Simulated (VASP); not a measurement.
Set up this calculation in VASP 6.6.1, as the native input.

- Task: single point
- Functional: PBE
- Potentials or basis: VASP PAW PBE potentials, release 64 (Ti_sv, Br)
- Cutoff: 520 eV
- k mesh: 4 × 4 × 4
- Occupations: gaussian, width 0.05 eV
- Spin: no spin polarisation
- Further INCAR settings: ALGO = Fast; EDIFF = 1e-05

The structure of TiBr3 lies in POSCAR:

```
TiBr3
1.0
    6.4239997900      0.0000000000      0.0000000000
    3.2073199700      5.5822000500      0.0000000000
    3.1935999400      1.8587399700      6.2213897700
Ti Br
2 6
Direct
    0.3370000100      0.8255000100      0.9986000100
    0.6629999900      0.1744999900      0.0013999900
    0.0811000000      0.9236000200      0.7583000100
    0.9189000000      0.0763999800      0.2416999900
    0.2615999900      0.4197000000      0.2432000000
    0.7384000100      0.5803000000      0.7568000000
    0.5758000000      0.7631999900      0.2416999900
    0.4242000000      0.2368000100      0.7583000100
```

The input as run:

INCAR

```
SYSTEM = TiBr3
ALGO = Fast
EDIFF = 1E-5
ENCUT = 520
GGA = PE
ISIF = 2
ISMEAR = 0
KPAR = 4
LASPH = .TRUE.
LCHARG = .FALSE.
LREAL = .FALSE.
LWAVE = .FALSE.
NELM = 60
PREC = Accurate
SIGMA = 0.05
```

KPOINTS

```
k-points
0
G
  4 4 4
  0 0 0
```

Potentials or basis: VASP PAW PBE potentials, release 64 (Ti_sv, Br).

Run with:

```bash
$ cat potpaw_PBE.64/Ti_sv/POTCAR potpaw_PBE.64/Br/POTCAR > POTCAR
$ mpirun -np 4 vasp_std > vasp.out
```

It gave:

```json
{"Pressure": "-0.4 GPa", "Largest force": "0.299 eV/Å", "Band gap on the k mesh": "none (metal or under the smearing width)"}
```

Caveat: semilocal functionals often make such compounds metallic where correlation or magnetic order opens a gap, which also shifts bond lengths.

Wall time 2.5 min on 4 MPI ranks on AMD EPYC 9R45 96-Core Processor (Zen 5), on a shared host, peak memory 0.5 GiB a rank.
